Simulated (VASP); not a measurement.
# YTl (Pm-3m) in VASP: notebook, part 3 of 3

VASP 6.6.1.

### 5 Relaxation of cell and atoms, LDA

This run uses another cell than the first one, of 26.39 Å³/atom, 1.039 times its volume.

Contents of INCAR:

```
SYSTEM = YTl
  PREC = Accurate
  ENCUT = 500
  EDIFF = 1E-7
  ISMEAR = 1
  SIGMA = 0.15
  LREAL = .False.
  LASPH = .True.
  NELM = 120
  ALGO = Normal
  ISIF = 3
  LWAVE = .False.
  LCHARG = .False.
  GGA = CA
  IBRION = 2
  NSW = 80
  EDIFFG = -0.01
  GGA_COMPAT = .False.
  NELMIN = 4
```

Contents of KPOINTS:

```
Automatic mesh
0
Gamma
  5 5 5
  0 0 0
```

Contents of POSCAR:

```
YTl
1.0
    3.7510000000      0.0000000000      0.0000000000
    0.0000000000      3.7510000000      0.0000000000
    0.0000000000      0.0000000000      3.7510000000
Y Tl
1 1
Direct
    0.5000000000      0.5000000000      0.5000000000
    0.0000000000      0.0000000000      0.0000000000
```

Potentials or basis: VASP PAW LDA potentials, release 64 (Y_sv, Tl_d).

Launch:

```console
$ cat potpaw_LDA.64/Y_sv/POTCAR potpaw_LDA.64/Tl_d/POTCAR > POTCAR
$ mpirun -np 1 vasp_std > vasp.out
```

OUTCAR:

```text
SYSTEM = YTl
   PREC = Accurate
   ENCUT = 500
   EDIFF = 1E-7
   ISMEAR = 1
   LREAL = .False.
   LASPH = .True.
   NELM = 120
   ISIF = 3
   GGA = CA
   IBRION = 2
   NSW = 80
   EDIFFG = -0.01
   NELMIN = 4

 ion  position               nearest neighbor table
   1  0.500  0.500  0.500-   2 3.25   2 3.25   2 3.25   2 3.25   2 3.25   2 3.25   2 3.25   2 3.25

   2  0.000  0.000  0.000-   1 3.25   1 3.25   1 3.25   1 3.25   1 3.25   1 3.25   1 3.25   1 3.25

  LATTYP: Found a simple cubic cell.
 ALAT       =     3.7510000000

  Lattice vectors:

 A1 = (   3.7510000000,   0.0000000000,   0.0000000000)
 A2 = (   0.0000000000,   3.7510000000,   0.0000000000)
 A3 = (   0.0000000000,   0.0000000000,   3.7510000000)

Analysis of symmetry for initial positions (statically):
=====================================================================
 Subroutine PRICEL returns:
 Original cell was already a primitive cell.

 Routine SETGRP: Setting up the symmetry group for a
 simple cubic supercell.

 Subroutine GETGRP returns: Found 48 space group operations
 (whereof 48 operations were pure point group operations)
 out of a pool of 48 trial point group operations.

The static configuration has the point symmetry O_h .

Analysis of symmetry for dynamics (positions and initial velocities):
=====================================================================
 Subroutine PRICEL returns:
 Original cell was already a primitive cell.

 Routine SETGRP: Setting up the symmetry group for a
 simple cubic supercell.

 Subroutine GETGRP returns: Found 48 space group operations
 (whereof 48 operations were pure point group operations)
 out of a pool of 48 trial point group operations.

The dynamic configuration has the point symmetry O_h .

 Subroutine INISYM returns: Found 48 space group operations
 (whereof 48 operations are pure point group operations),
 and found     1 'primitive' translations

----------------------------------------------------------------------------------------

                                     Primitive cell

  volume of cell :      52.7766

  direct lattice vectors                    reciprocal lattice vectors
     3.751000000  0.000000000  0.000000000     0.266595575  0.000000000  0.000000000
     0.000000000  3.751000000  0.000000000     0.000000000  0.266595575  0.000000000
     0.000000000  0.000000000  3.751000000     0.000000000  0.000000000  0.266595575

  length of vectors
     3.751000000  3.751000000  3.751000000     0.266595575  0.266595575  0.266595575

  position of ions in fractional coordinates (direct lattice)
     0.500000000  0.500000000  0.500000000
     0.000000000  0.000000000  0.000000000

  ion indices of the primitive-cell ions
   primitive index   ion index
                 1           1
                 2           2

----------------------------------------------------------------------------------------

 KPOINTS: Automatic mesh

Automatic generation of k-mesh.
 Grid dimensions read from file:
 generate k-points for:    5    5    5

 Generating k-lattice:

  Cartesian coordinates                     Fractional coordinates (reciprocal lattice)
     0.053319115  0.000000000  0.000000000     0.200000000  0.000000000  0.000000000
     0.000000000  0.053319115  0.000000000     0.000000000  0.200000000  0.000000000
     0.000000000  0.000000000  0.053319115     0.000000000  0.000000000  0.200000000

  Length of vectors
     0.053319115  0.053319115  0.053319115

  Shift w.r.t. Gamma in fractional coordinates (k-lattice)
     0.000000000  0.000000000  0.000000000

 Subroutine IBZKPT returns following result:
 ===========================================

 Found     10 irreducible k-points:

 Following reciprocal coordinates:
            Coordinates               Weight
  0.000000  0.000000  0.000000      1.000000
  0.200000  0.000000  0.000000      6.000000
  0.400000  0.000000  0.000000      6.000000
  0.200000  0.200000  0.000000     12.000000
  0.400000  0.200000  0.000000     24.000000
  0.400000  0.400000  0.000000     12.000000
  0.200000  0.200000  0.200000      8.000000
  0.400000  0.200000  0.200000     24.000000
  0.400000  0.400000  0.200000     24.000000
  0.400000  0.400000  0.400000      8.000000
   k-points           NKPTS =     10   k-points in BZ     NKDIM =     10   number of bands    NBANDS=     16
   number of dos      NEDOS =    301   number of ions     NIONS =      2
   total plane-waves  NPLWV =  21952
   dimension x,y,z NGX =    28 NGY =   28 NGZ =   28
   dimension x,y,z NGXF=    56 NGYF=   56 NGZF=   56
   ions per type =               1   1
   NGX,Y,Z   is equivalent  to a cutoff of  12.41, 12.41, 12.41 a.u.
   NGXF,Y,Z  is equivalent  to a cutoff of  24.82, 24.82, 24.82 a.u.
 SYSTEM =  YTl
   PREC   = accura    normal or accurate (medium, high low for compatibility)
   ISTART =      0    job   : 0-new  1-cont  2-samecut
   ICHARG =      2    charge: 1-file 2-atom 10-const
   ISPIN  =      1    spin polarized calculation?
   LNONCOLLINEAR =      F non collinear calculations
   LSORBIT =      F    spin-orbit coupling
   LASPH  =      T    aspherical Exc in radial PAW
   ENCUT  =  500.0 eV  36.75 Ry    6.06 a.u.   6.84  6.84  6.84*2*pi/ulx,y,z
   NELM   =    120;   NELMIN=  4; NELMDL= -5     # of ELM steps
   EDIFF  = 0.1E-06   stopping-criterion for ELM
   LREAL  =      F    real-space projection
   EDIFFG = -.1E-01   stopping-criterion for IOM
   NSW    =     80    number of steps for IOM
   IBRION =      2    ionic relax: 0-MD 1-quasi-New 2-CG
   NFREE  =      1    steps in history (QN), initial steepest desc. (CG)
   ISIF   =      3    stress and relaxation
   ISYM   =      2    0-nonsym 1-usesym 2-fastsym
   POTIM  = 0.5000    time-step for ionic-motion
   TEBEG  =    0.0;   TEEND  =   0.0 temperature during run
   PSTRESS=    0.0 pullay stress
   NELECT =      24.0000    total number of electrons
   NUPDOWN=      -1.0000    fix difference up-down
   EMIN   =  10.00;   EMAX   =-10.00  energy-range for DOS
   EFERMI =   0.00;   METHOD = LEGACY
   ISMEAR =     1;   SIGMA  =   0.15  broadening in eV -4-tet -1-fermi 0-gaus
   EFERMI_NEDOS =   21; number of points for ismear=-14 and -15
   IALGO  =     38    algorithm
   IMIX   =      4    mixing-type and parameters
     AMIX     =   0.40;   BMIX     =  1.00
     AMIX_MAG =   1.60;   BMIX_MAG =  1.00
  volume/ion in A,a.u.               =      26.39       178.08
  Fermi-wavevector in a.u.,A,eV,Ry     =   1.258920  2.379014 21.563600  1.584880
  Thomas-Fermi vector in A             =   2.392506
   LORBIT       =      0    0 simple, 1 ext, 2 COOP (PROOUT), +10 PAW based schemes
   GGA     = CA    functional components
   LHFCALC =     F    Hartree Fock is set to
   AEXX    =    0.0000 exact exchange contribution
   IVDW    =     0    specifies the selected vdW correction
   LEPSILON=     F    determine dielectric tensor
   LRPA    =     F    only Hartree local field effects (RPA)
 conjugate gradient relaxation of ions
 non-spin polarized calculation
 Methfessel and Paxton  Order N= 1 SIGMA  =   0.15
  energy-cutoff  :      500.00
  volume of cell :       52.78
 maximum number of plane-waves:      1357
 NGX is ok and might be reduce to    28
   NGX = 13   NGY = 13   NGZ = 13

--------------------------------------- Ionic step        1  -------------------------------------------

 number of electron      24.0000011 magnetization

 Free energy of the ion-electron system (eV)
  ---------------------------------------------------
  ext. energy  EPLUGINS =         0.00000000
  ---------------------------------------------------
  free energy    TOTEN  =       -10.89492952 eV

  energy without entropy =      -10.88989216  energy(sigma->0) =      -10.89325040

------------------------ aborting loop because EDIFF is reached ----------------------------------------

  FORCE on cell =-STRESS in cart. coord.  units (eV):
  Direction    XX          YY          ZZ          XY          YZ          ZX
  --------------------------------------------------------------------------------------
  -------------------------------------------------------------------------------------
  Total       -0.7721580     -0.7721580     -0.7721580      0.0000000      0.0000000     -0.0000000
  in kB      -23.4409700    -23.4409700    -23.4409700      0.0000000      0.0000000     -0.0000000
  external PRESSURE =     -23.4409700 kB  Pullay stress =       0.0000000 kB
[... 57 lines left out ...]
  energy  without entropy=      -10.8959294758  energy(sigma->0) =      -10.90194019

--------------------------------------- Ionic step        3  -------------------------------------------

 number of electron      24.0000007 magnetization

 Free energy of the ion-electron system (eV)
  ---------------------------------------------------
  ext. energy  EPLUGINS =         0.00000000
  ---------------------------------------------------
  free energy    TOTEN  =       -10.90924675 eV

  energy without entropy =      -10.90176391  energy(sigma->0) =      -10.90675247

 E-fermi :   6.0288     XC(G=0): -10.9082

 val. band max:        5.9676685461   @ k =   0.4000   0.2000   0.0000
 cond. band min:       6.0386903052   @ k =   0.0000   0.0000   0.0000
 fundamental gap:      0.0710217591
 Fermi energy:         6.0287675981

 k-point     1 :       0.0000    0.0000    0.0000
  band No.  band energies     occupation
      1     -36.5659      2.00000
      2     -16.6032      2.00000
      3     -16.6032      2.00000
      4     -16.6032      2.00000
      5      -5.4998      2.00000
      6      -5.4998      2.00000
[... 8 lines left out ...]
     15       9.4411      0.00000
     16       9.7908      0.00000
[... 198 lines left out ...]
  FREE ENERGIE OF THE ION-ELECTRON SYSTEM (eV)
  ---------------------------------------------------
  free  energy   TOTEN  =       -10.9092467473 eV

  energy  without entropy=      -10.9017639075  energy(sigma->0) =      -10.90675247

 reached required accuracy - stopping structural energy minimisation
```

It took 17 s on 1 thread of Intel Xeon Platinum 8375C at 2.90GHz (Ice Lake), shared host; peak memory 0.16 GiB.

Results:

```
Free energy                            : -10.9092 eV
Relaxed volume                         : 25.44 Å³/atom
Relaxed cell                           : a = 3.705 Å, b = 3.705 Å, c = 3.705 Å, α = 90.00°, β = 90.00°, γ = 90.00°
Space group after relaxing (to 0.05 Å) : Pm-3m (No. 221)
Energy gained by relaxing              : 7.2 meV/atom
Ionic steps                            : 3
Pressure after relaxing                : 0.0 GPa
Band gap on the k mesh                 : zero (band 12 reaches 6.12 eV, above the bottom of band 13 at 5.26 eV)
```

Step by step:
```
step  energy change (eV)  largest force (eV/Å)  pressure (GPa)  volume (Å³)
   1              0.0000                0.0000           -2.34        52.78
   2             -0.0100                0.0000            1.41        49.88
   3             -0.0143                0.0000            0.00        50.88
```

Final structure:
```
Y Tl
1.0
     3.70546    0.00000    0.00000
     0.00000    3.70546    0.00000
     0.00000    0.00000    3.70546
Y Tl
1 1
Direct
  0.50000 0.50000 0.50000
  0.00000 0.00000 0.00000
```

Caveat: spin-orbit coupling is left out, which moves the levels of the heavy elements. Zero-point motion and thermal expansion aren't in these numbers.

### 6 Summary

```tsv
task	level	potentials or basis	cell	gap on the mesh (eV)	pressure (GPa)
single point	LDA	VASP PAW LDA potentials, release 64 (Y_sv, Tl_d)	a = 3.704 Å, 2 atoms	none	0.1
single point	PBEsol+D3(BJ)	VASP PAW PBE potentials, release 64 (Y_sv, Tl_d)	a = 3.693 Å, 2 atoms	none	-0.1
single point	BLYP+D3(BJ)	VASP PAW PBE potentials, release 64 (Y_sv, Tl_d)	a = 3.748 Å, 2 atoms	none	0.1
relaxation of cell and atoms	LDA	VASP PAW LDA potentials, release 64 (Y_sv, Tl_d)	relaxed from a = 3.751 Å, 2 atoms	none	0.0
```

Alike in all rows: no spin polarisation; k mesh 5 × 5 × 5; cutoff (eV) 500; smearing methfessel-paxton 0.15 eV.

Caveats: spin-orbit coupling is left out, which moves the levels of the heavy elements; the PAW data sets were made with another functional, which shifts forces and pressure a little (some runs); pairwise dispersion overbinds metals, which lowers pressure and volume (some runs).

Absolute energies hang on the potentials; compare differences alone.
